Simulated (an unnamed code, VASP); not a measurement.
# Cross-check of CeAs2Pd2 between VASP and the unnamed code, part 2 of 2

Aim: how closely do two programs agree when they are given the same cell, functional and k mesh? The cell is taken from a series of runs on this material, whose earlier steps may have relaxed, scaled, displaced or heated it; both programs get it as it stands.

VASP 6.6.1 and the unnamed code.

So far: Set-up; the unnamed code: relaxation of cell and atoms, PBEsol, DFT+U.

In doubt: a part-filled 4f shell, where there is one, can sit in one of many states (step 2), so energies may not be the lowest and differences between runs may mislead.

## (3) VASP: relaxation of cell and atoms, PBEsol, DFT+U

Level of this step: PBEsol, DFT+U (Ce f 5 eV), spin-polarised from an antiferromagnetic start; plane waves and PAW (Ce, As, Pd) (VASP).

The same cell, functional, mesh and smearing now go to VASP, with its own data sets.

Lines of VASP's logs that name or quote its potential files are left out.

INCAR reads:

```
SYSTEM = CeAs2Pd2
PREC = Accurate
ENCUT = 500
EDIFF = 1E-07
NELM = 200
ISMEAR = 0
SIGMA = 0.1
LREAL = .FALSE.
ALGO = Normal
GGA = PS
NBANDS = 57
ISPIN = 2
MAGMOM = 1.11 -1.11 0.01 0.01 -0.01 -0.01 -0 -0 -0 0
LDAU = .TRUE.
LDAUTYPE = 2
LDAUL = 3 -1 -1
LDAUU = 5 0 0
LDAUJ = 0 0 0
LDAUPRINT = 1
LASPH = .TRUE.
LMAXMIX = 6
AMIX = 0.2
BMIX = 1E-04
AMIX_MAG = 0.8
BMIX_MAG = 1E-04
LORBIT = 11
LWAVE = .FALSE.
LCHARG = .FALSE.
ISIF = 3
IBRION = 2
NSW = 80
EDIFFG = -0.005
GGA_COMPAT = .FALSE.
NELMIN = 4
KPAR = 2
```

POSCAR reads:

```
CeAs2Pd2
1.0
    0.0000000000      4.2680000000      0.0000000000
    4.2680000000      0.0000000000      0.0000000000
    4.2680000000      4.2680000000    -10.2920000000
Ce As Pd
2 4 4
Direct
    0.0000000000      0.0000000000      0.0000000000
    0.0000000000      0.0000000000      0.5000000000
    0.6169440342      0.6169440342      0.3830559658
    0.3830559658      0.3830559658      0.6169440342
    0.6169440342      0.6169440342      0.8830559658
    0.3830559658      0.3830559658      0.1169440342
    0.2500000000      0.7500000000      0.7500000000
    0.7500000000      0.2500000000      0.7500000000
    0.2500000000      0.7500000000      0.2500000000
    0.7500000000      0.2500000000      0.2500000000
```

KPOINTS reads:

```
Automatic mesh
0
Gamma
6 6 6
0 0 0
```

PAW data sets: Ce, As and Pd (PBE family, release 64).

Launch:

```console
mpirun -np 2 vasp_std
```

Numbers of over 12 decimals in the logs are rounded to 6 here.

The log of the run:

```text
[banner, memory and clock lines left out]
running    2 mpi-ranks, on    1 nodes
 distrk:  each k-point on    1 cores,    2 groups
 distr:  one band on    1 cores,    1 groups

 POSCAR found type information on POSCAR CeAsPd
 POSCAR found :  3 types and      10 ions
|                                                                             |
|               ----> ADVICE to this user running VASP <----                  |
|                                                                             |
|     You enforced a specific xc type in the INCAR file but a different       |
|     [... a line on the potential file left out ...]
|     I HOPE YOU KNOW WHAT YOU ARE DOING!                                     |
|                                                                             |

 LDA part: xc-table for (Slater+PW92), standard interpolation
 POSCAR, INCAR and KPOINTS ok, starting setup
 FFT: planning ... GRIDC
 FFT: planning ... GRID_SOFT
 FFT: planning ... GRID
 WAVECAR not read
 entering main loop
       N       E                     dE             d eps       ncg     rms          rms(c)
DAV:   1     0.777916911538E+03    0.77792E+03   -0.33662E+04  9120   0.158E+03
DAV:   2     0.790306293595E+02   -0.69889E+03   -0.62333E+03 10057   0.359E+02
DAV:   3    -0.536941359055E+02   -0.13272E+03   -0.12181E+03 11499   0.140E+02
DAV:   4    -0.643930009607E+02   -0.10699E+02   -0.10141E+02 14369   0.397E+01
DAV:   5    -0.650783525457E+02   -0.68535E+00   -0.67561E+00 15966   0.948E+00    0.216E+01
DAV:   6    -0.619130045491E+02    0.31653E+01   -0.11808E+01 14174   0.134E+01    0.124E+01
DAV:   7    -0.624221446628E+02   -0.50914E+00   -0.77759E+00 15641   0.138E+01    0.126E+01
DAV:   8    -0.616251604434E+02    0.79698E+00   -0.43561E+00 14298   0.716E+00    0.711E+00
DAV:   9    -0.620084297790E+02   -0.38327E+00   -0.35123E+00 14123   0.547E+00    0.679E+00
DAV:  10    -0.631871742818E+02   -0.11787E+01   -0.39250E+00 14634   0.628E+00    0.396E+00
DAV:  11    -0.638016768991E+02   -0.61450E+00   -0.50785E-01 13192   0.357E+00    0.282E+00
DAV:  12    -0.641458019948E+02   -0.34413E+00   -0.16396E-01 13771   0.222E+00    0.192E+00
DAV:  13    -0.642476908573E+02   -0.10189E+00   -0.29385E-01 13916   0.303E+00    0.935E-01
DAV:  14    -0.643108179140E+02   -0.63127E-01   -0.14062E-01 15091   0.206E+00    0.980E-01
[...]
DAV:  20    -0.643265227147E+02    0.35428E-05   -0.80499E-05 14003   0.397E-02    0.574E-02
DAV:  21    -0.643265032481E+02    0.19467E-04   -0.45727E-05 13930   0.355E-02    0.383E-02
DAV:  22    -0.643265112232E+02   -0.79751E-05   -0.40502E-05 14704   0.346E-02    0.116E-02
DAV:  23    -0.643265152646E+02   -0.40415E-05   -0.51582E-06 15639   0.136E-02    0.618E-03
DAV:  24    -0.643265146026E+02    0.66199E-06   -0.11641E-06 12887   0.473E-03    0.461E-03
DAV:  25    -0.643265151902E+02   -0.58753E-06   -0.10711E-06 11537   0.537E-03    0.237E-03
DAV:  26    -0.643265152945E+02   -0.10437E-06   -0.56062E-07 12840   0.289E-03    0.215E-03
DAV:  27    -0.643265153458E+02   -0.51237E-07   -0.68574E-08  8390   0.178E-03
   1 F= -.64326515E+02 E0= -.64312629E+02  d E =-.643265E+02  mag=     0.0000
[... from here on, the cycles between the ionic steps are left out ...]
   2 F= -.64411365E+02 E0= -.64399303E+02  d E =-.848497E-01  mag=     0.0000
   3 F= -.64411550E+02 E0= -.64399458E+02  d E =-.850351E-01  mag=    -0.0000
   4 F= -.64411521E+02 E0= -.64399413E+02  d E =-.850057E-01  mag=     0.0000
   5 F= -.64411763E+02 E0= -.64399636E+02  d E =-.241624E-03  mag=     0.0000
   6 F= -.64411770E+02 E0= -.64399639E+02  d E =-.248886E-03  mag=    -0.0000
   7 F= -.64411968E+02 E0= -.64399857E+02  d E =-.197685E-03  mag=    -0.0000
   8 F= -.64412172E+02 E0= -.64400100E+02  d E =-.402258E-03  mag=     0.0000
   9 F= -.64412183E+02 E0= -.64400121E+02  d E =-.413166E-03  mag=    -0.0000
 curvature:  -1.43 expect dE=-0.333E-04 dE for cont linesearch -0.104E-07
 trial: gam= 0.14165 g(F)=  0.888E-05 g(S)=  0.145E-04 ort = 0.266E-05 (trialstep = 0.656E+00)
 search vector abs. value=  0.437E-04
 bond charge predicted
       N       E                     dE             d eps       ncg     rms          rms(c)
DAV:   1    -0.644122267956E+02   -0.43749E-04   -0.20351E-03 10130   0.349E-01    0.348E-02
DAV:   2    -0.644122138150E+02    0.12981E-04   -0.84210E-05 12149   0.540E-02    0.244E-02
DAV:   3    -0.644121991592E+02    0.14656E-04   -0.17527E-05 13659   0.253E-02    0.122E-02
DAV:   4    -0.644121948946E+02    0.42645E-05   -0.79822E-06 14299   0.157E-02    0.431E-03
DAV:   5    -0.644121945038E+02    0.39087E-06   -0.11488E-06 13078   0.568E-03    0.294E-03
DAV:   6    -0.644121943169E+02    0.18685E-06   -0.28053E-07 10199   0.290E-03    0.177E-03
DAV:   7    -0.644121942147E+02    0.10224E-06   -0.52149E-08  6317   0.155E-03    0.777E-04
DAV:   8    -0.644121941760E+02    0.38642E-07   -0.22875E-08  5568   0.116E-03
  10 F= -.64412194E+02 E0= -.64400128E+02  d E =-.110681E-04  mag=     0.0000
 trial-energy change:   -0.000011  1 .order   -0.000011   -0.000016   -0.000007
 step:   1.1563(harm=  1.1563)  dis= 0.00001  next Energy=   -64.412197 (dE=-0.137E-04)
 reached required accuracy - stopping structural energy minimisation
```

Hardware: 2 MPI ranks of Intel Xeon Platinum 8559C (Emerald Rapids), shared host.

OUTCAR, selected parts (step 3):

```text
ion  position               nearest neighbor table
   1  0.000  0.000  0.000-
   2  0.000  0.000  0.500-
   3  0.617  0.617  0.383-   4 2.41   9 2.54  10 2.54  10 2.54   9 2.54
   4  0.383  0.383  0.617-   3 2.41   7 2.54   8 2.54   7 2.54   8 2.54
   5  0.617  0.617  0.883-   6 2.41   7 2.54   8 2.54   8 2.54   7 2.54
   6  0.383  0.383  0.117-   5 2.41   9 2.54  10 2.54   9 2.54  10 2.54
   7  0.250  0.750  0.750-   4 2.54   5 2.54   4 2.54   5 2.54   8 3.02   8 3.02   8 3.02   8 3.02

  LATTYP: Found a simple tetragonal cell.
 ALAT       =     4.2680000000
 C/A-ratio  =     2.4114339269

 Subroutine GETGRP returns: Found 16 space group operations
 (whereof 16 operations were pure point group operations)

The static configuration has the point symmetry D_4h.

 Found     40 irreducible k-points:

   k-points           NKPTS =     40   k-points in BZ     NKDIM =     40   number of bands    NBANDS=     57

   dimension x,y,z NGX =    32 NGY =   32 NGZ =   90
   dimension x,y,z NGXF=    64 NGYF=   64 NGZF=  180

   ENCUT  =  500.0 eV  36.75 Ry    6.06 a.u.   7.78  7.78 21.75*2*pi/ulx,y,z

   NELECT =      84.0000    total number of electrons

 k-points in reciprocal lattice and weights: Automatic mesh
   0.00000000  0.00000000  0.00000000       0.005
   0.16666667  0.00000000  0.00000000       0.037
   0.33333333  0.00000000  0.00000000       0.037
   0.50000000  0.00000000  0.00000000       0.009
   0.16666667  0.16666667  0.00000000       0.037
   0.33333333  0.16666667  0.00000000       0.037
   0.50000000  0.16666667 -0.00000000       0.037
  -0.33333333  0.16666667 -0.00000000       0.074
  -0.16666667  0.16666667  0.00000000       0.019
[...]
0.50000000  0.00000000  0.50000000       0.009
   0.50000000  0.50000000  0.50000000       0.005

atom =   1  type =  1  l = 3

 onsite density matrix

spin component  1

  0.0051  0.0000 -0.0020 -0.0000  0.0000  0.0000 -0.0000
  0.0000  0.9766  0.0000 -0.0000 -0.0000  0.0000  0.0000
 -0.0020  0.0000  0.0069 -0.0000 -0.0000 -0.0000  0.0000
 -0.0000 -0.0000 -0.0000  0.0048 -0.0000 -0.0000  0.0000
  0.0000 -0.0000 -0.0000 -0.0000  0.0069  0.0000  0.0020
  0.0000  0.0000 -0.0000 -0.0000  0.0000  0.0096 -0.0000
 -0.0000  0.0000  0.0000  0.0000  0.0020 -0.0000  0.0051

spin component  2

  0.0046  0.0000 -0.0017 -0.0000  0.0000  0.0000 -0.0000
  0.0000  0.0058 -0.0000 -0.0000 -0.0000  0.0000  0.0000
 -0.0017 -0.0000  0.0061 -0.0000 -0.0000 -0.0000  0.0000
 -0.0000 -0.0000 -0.0000  0.0045 -0.0000 -0.0000 -0.0000
  0.0000 -0.0000 -0.0000 -0.0000  0.0061  0.0000  0.0017
  0.0000  0.0000 -0.0000 -0.0000  0.0000  0.0085 -0.0000
 -0.0000  0.0000  0.0000 -0.0000  0.0017 -0.0000  0.0046

 occupancies and eigenvectors

  o =  0.0035  v =  0.0000  0.0000  0.0000  0.0000  0.0000  0.0000  0.0000  0.8397 -0.0000  0.5374  0.0000  0.0422 -0.0000 -0.0659      0.0000  0.0000  0.0000  0.0000  0.0000  0.0000  0.0000  0.0000  0.0000  0.0000  0.0000  0.0000  0.0000  0.0000
  o =  0.0035  v =  0.0000  0.0000  0.0000  0.0000  0.0000  0.0000  0.0000 -0.0659 -0.0000 -0.0422 -0.0000  0.5374 -0.0000 -0.8397      0.0000  0.0000  0.0000  0.0000  0.0000  0.0000  0.0000  0.0000  0.0000  0.0000  0.0000  0.0000  0.0000  0.0000
  o =  0.0038  v = -0.8425  0.0000 -0.5386 -0.0000  0.0000  0.0000 -0.0000  0.0000  0.0000  0.0000  0.0000  0.0000  0.0000  0.0000      0.0000  0.0000  0.0000  0.0000  0.0000  0.0000  0.0000  0.0000  0.0000  0.0000  0.0000  0.0000  0.0000  0.0000
[...]
o =  0.0096  v =  0.0000  0.0000  0.0000  0.0000  0.0000  0.0000  0.0000  0.0000 -0.0000  0.0000 -0.0000 -0.0000  1.0000 -0.0000      0.0000  0.0000  0.0000  0.0000  0.0000  0.0000  0.0000  0.0000  0.0000  0.0000  0.0000  0.0000  0.0000  0.0000
  o =  0.9766  v =  0.0000  0.0000  0.0000  0.0000  0.0000  0.0000  0.0000  0.0000  1.0000  0.0000 -0.0000 -0.0000  0.0000 -0.0000      0.0000  0.0000  0.0000  0.0000  0.0000  0.0000  0.0000  0.0000  0.0000  0.0000  0.0000  0.0000  0.0000  0.0000

 average (electrostatic) potential at core
       1 -75.1367       2 -75.1367       3 -46.3180       4 -46.3180       5 -46.3180
       6 -46.3180       7 -72.0577       8 -72.0577       9 -72.0577      10 -72.0577

 E-fermi :   8.7403

 spin component 1
 k-point     1 :       0.0000    0.0000    0.0000
  band No.  band energies     occupation
    ...
     36       7.0756      1.00000
     37       7.3794      1.00000
     38       7.3795      1.00000
     39       7.6126      1.00000
     40       7.7207      1.00000
     41       8.8776      0.02608
     42       8.8776      0.02608
     43       8.9533      0.00130
     44       9.1127      0.00000
     45      10.6752      0.00000
    ...

 k-point     2 :       0.1667    0.0000    0.0000
  band No.  band energies     occupation
    ...
     37       7.5370      1.00000
     38       7.6374      1.00000
     39       7.6396      1.00000
     40       7.7490      1.00000
     41       8.5438      0.99728
     42       9.0727      0.00000
     43       9.2111      0.00000
     44       9.3743      0.00000
     45       9.9147      0.00000
     46      10.3664      0.00000
    ...

 k-point     3 :       0.3333    0.0000    0.0000
  band No.  band energies     occupation
    ...
     37       6.9360      1.00000
     38       7.5759      1.00000
     39       7.6444      1.00000
     40       7.7894      1.00000
     41       8.7040      0.69630
     42       9.1031      0.00000
     43       9.3877      0.00000
     44      10.0385      0.00000
     45      10.1727      0.00000
     46      10.2850      0.00000
    ...

 k-point     4 :       0.5000    0.0000    0.0000
  band No.  band energies     occupation
    ...
     35       6.3203      1.00000
     36       6.3250      1.00000
     37       6.3769      1.00000
     38       7.4578      1.00000
     39       7.4956      1.00000
     40       8.8777      0.02607
     41       8.8797      0.02440
     42       9.0322      0.00002
     43       9.0428      0.00001
     44       9.8467      0.00000
    ...

 k-point     5 :       0.1667    0.1667    0.0000
  band No.  band energies     occupation
    ...
     38       7.6017      1.00000
     39       7.6731      1.00000
     40       7.8883      1.00000
     41       8.3576      1.00000
     42       8.6503      0.89856
     43       9.1951      0.00000
     44       9.7199      0.00000
     45      10.0216      0.00000
     46      10.0783      0.00000
     47      10.6493      0.00000
    ...

 k-point     6 :       0.3333    0.1667    0.0000
  band No.  band energies     occupation
    ...
     38       7.5746      1.00000
     39       7.5956      1.00000
     40       8.0868      1.00000
     41       8.1012      1.00000
     42       8.7228      0.59787
     43       8.7670      0.35330
     44       9.5077      0.00000
     45       9.5213      0.00000
     46      10.5612      0.00000
     47      10.7183      0.00000
    ...

  Total        0.0111913      0.0111913     -0.0163774      0.0000000     -0.0000000      0.0000000
  in kB        0.0948834      0.0948834     -0.1388536      0.0000000     -0.0000000      0.0000000
  external PRESSURE =       0.0169711 kB  Pullay stress =       0.0000000 kB

  energy-cutoff  :      500.00
  volume of cell :      188.97
      direct lattice vectors                 reciprocal lattice vectors
     0.000000000  4.264416854 -0.000000000     0.000000000  0.234498651  0.096232131
     4.264416854  0.000000000  0.000000000     0.234498651  0.000000000  0.096232131
     4.264416854  4.264416854-10.391539572     0.000000000 -0.000000000 -0.096232131

 POSITION                                       TOTAL-FORCE (eV/Angst)
 -----------------------------------------------------------------------------------
      0.00000      0.00000     -0.00000         0.000000      0.000000      0.000000
      2.13221      2.13221     -5.19577         0.000000      0.000000      0.000000
      4.26442      4.26442     -3.93637         0.000000      0.000000     -0.003406
      4.26442      4.26442     -6.45517        -0.000000     -0.000000      0.003406
      6.39663      6.39663     -9.13214         0.000000      0.000000     -0.003406
      2.13221      2.13221     -1.25940        -0.000000     -0.000000      0.003406
      6.39663      4.26442     -7.79365         0.000000      0.000000      0.000000
      4.26442      6.39663     -7.79365         0.000000     -0.000000      0.000000
      4.26442      2.13221     -2.59788        -0.000000      0.000000      0.000000
      2.13221      4.26442     -2.59788        -0.000000     -0.000000      0.000000
 -----------------------------------------------------------------------------------
    total drift:                               -0.000000     -0.000000      0.000000

  FREE ENERGIE OF THE ION-ELECTRON SYSTEM (eV)
  ---------------------------------------------------
  free  energy   TOTEN  =       -64.4121941760 eV

  energy  without entropy=      -64.3880621341  energy(sigma->0) =      -64.40012816

 reached required accuracy - stopping structural energy minimisation

 total charge
# of ion       s       p       d       f       tot
--------------------------------------------------
    1        2.013   5.691   0.777   1.052   9.533
    2        2.013   5.691   0.777   1.052   9.533
    3        1.211   1.479   0.087   0.000   2.776
    4        1.211   1.479   0.087   0.000   2.776
    5        1.211   1.479   0.087   0.000   2.776
    6        1.211   1.479   0.087   0.000   2.776
    7        0.452   0.539   8.647   0.000   9.637
    8        0.452   0.539   8.647   0.000   9.637
    9        0.452   0.539   8.647   0.000   9.637
   10        0.452   0.539   8.647   0.000   9.637
--------------------------------------------------
tot         10.677  19.451  36.486   2.103  68.717

 magnetization (x)
# of ion       s       p       d       f       tot
--------------------------------------------------
    1       -0.003  -0.003   0.025   0.973   0.993
    2        0.003   0.003  -0.025  -0.973  -0.993
    3        0.001   0.007  -0.000   0.000   0.008
    4        0.001   0.007  -0.000   0.000   0.008
    5       -0.001  -0.007   0.000   0.000  -0.008
    6       -0.001  -0.007   0.000   0.000  -0.008
    7        0.000   0.000   0.000   0.000   0.000
    8        0.000   0.000   0.000   0.000   0.000
    9        0.000   0.000   0.000   0.000   0.000
   10        0.000   0.000   0.000   0.000   0.000
--------------------------------------------------
tot          0.000   0.000  -0.000   0.000  -0.000

[... 1 further part left out ...]
```

The magnetic state follows from one typed start and may not be the lowest. DFT+U on an f shell has many metastable occupations, and no search among them was made.

## (4) Side by side

Known differences besides the potentials themselves: VASP starts from the moments at which the unnamed code ended; U acts on the PAW sphere in VASP and on atomic orbitals in the unnamed code, so only states and trends compare; the data sets hold 156 valence electrons in the unnamed code (on its default PAW (the set named soft_2) files) and 84 in VASP; the cutoff is 420 eV in the unnamed code and 500 eV in VASP; the unnamed code makes its cores anew for this functional, VASP keeps those of its PBE data sets; the unnamed code adds a Pulay correction to the stress that steers its cell, VASP none; site moments are counted in spheres of each program's own size. Total energies have different zeros and are not compared.

Both answers:

```tsv
quantity	unnamed code	VASP	difference
volume (Å³)	188.37	188.97	-0.32 %
edge a after relaxation, in the typed setting (Å)	4.282	4.264	+0.41 %
edge c after relaxation, in the typed setting (Å)	11.926	12.015	-0.74 %
moment on Ce1 (μB)	1.10	0.99	+0.11
moment on Ce2 (μB)	-1.10	-0.99	-0.11
```

## (5) Results

```
difference in edge c after relaxation, in the typed setting (relaxation of cell and atoms, PBEsol, DFT+U) : -0.74 %
```

The difference in edge c after relaxation, in the typed setting is -0.74 % (relaxation of cell and atoms, PBEsol, DFT+U). The data sets hold unlike numbers of valence electrons (156 in the unnamed code and 84 in VASP), so part of the differences may come from the potentials. How closely two codes agree says nothing of how well the functional describes the real material.

[Lines on the potential files, build, host, timing and source positions are cut from VASP's logs without a mark.]

[Logs are printed without paths, hosts, clocks, repeated set-up lines and the standing remarks that a program may print on its own settings, such as how far it seeks lower states.]

[Hosts, paths, dates, database ids (printed as entryN), source tags and the programs' standing remarks are cut or masked in the printed files.]

[VASP runs that did not converge can be left out without a line of their own.]
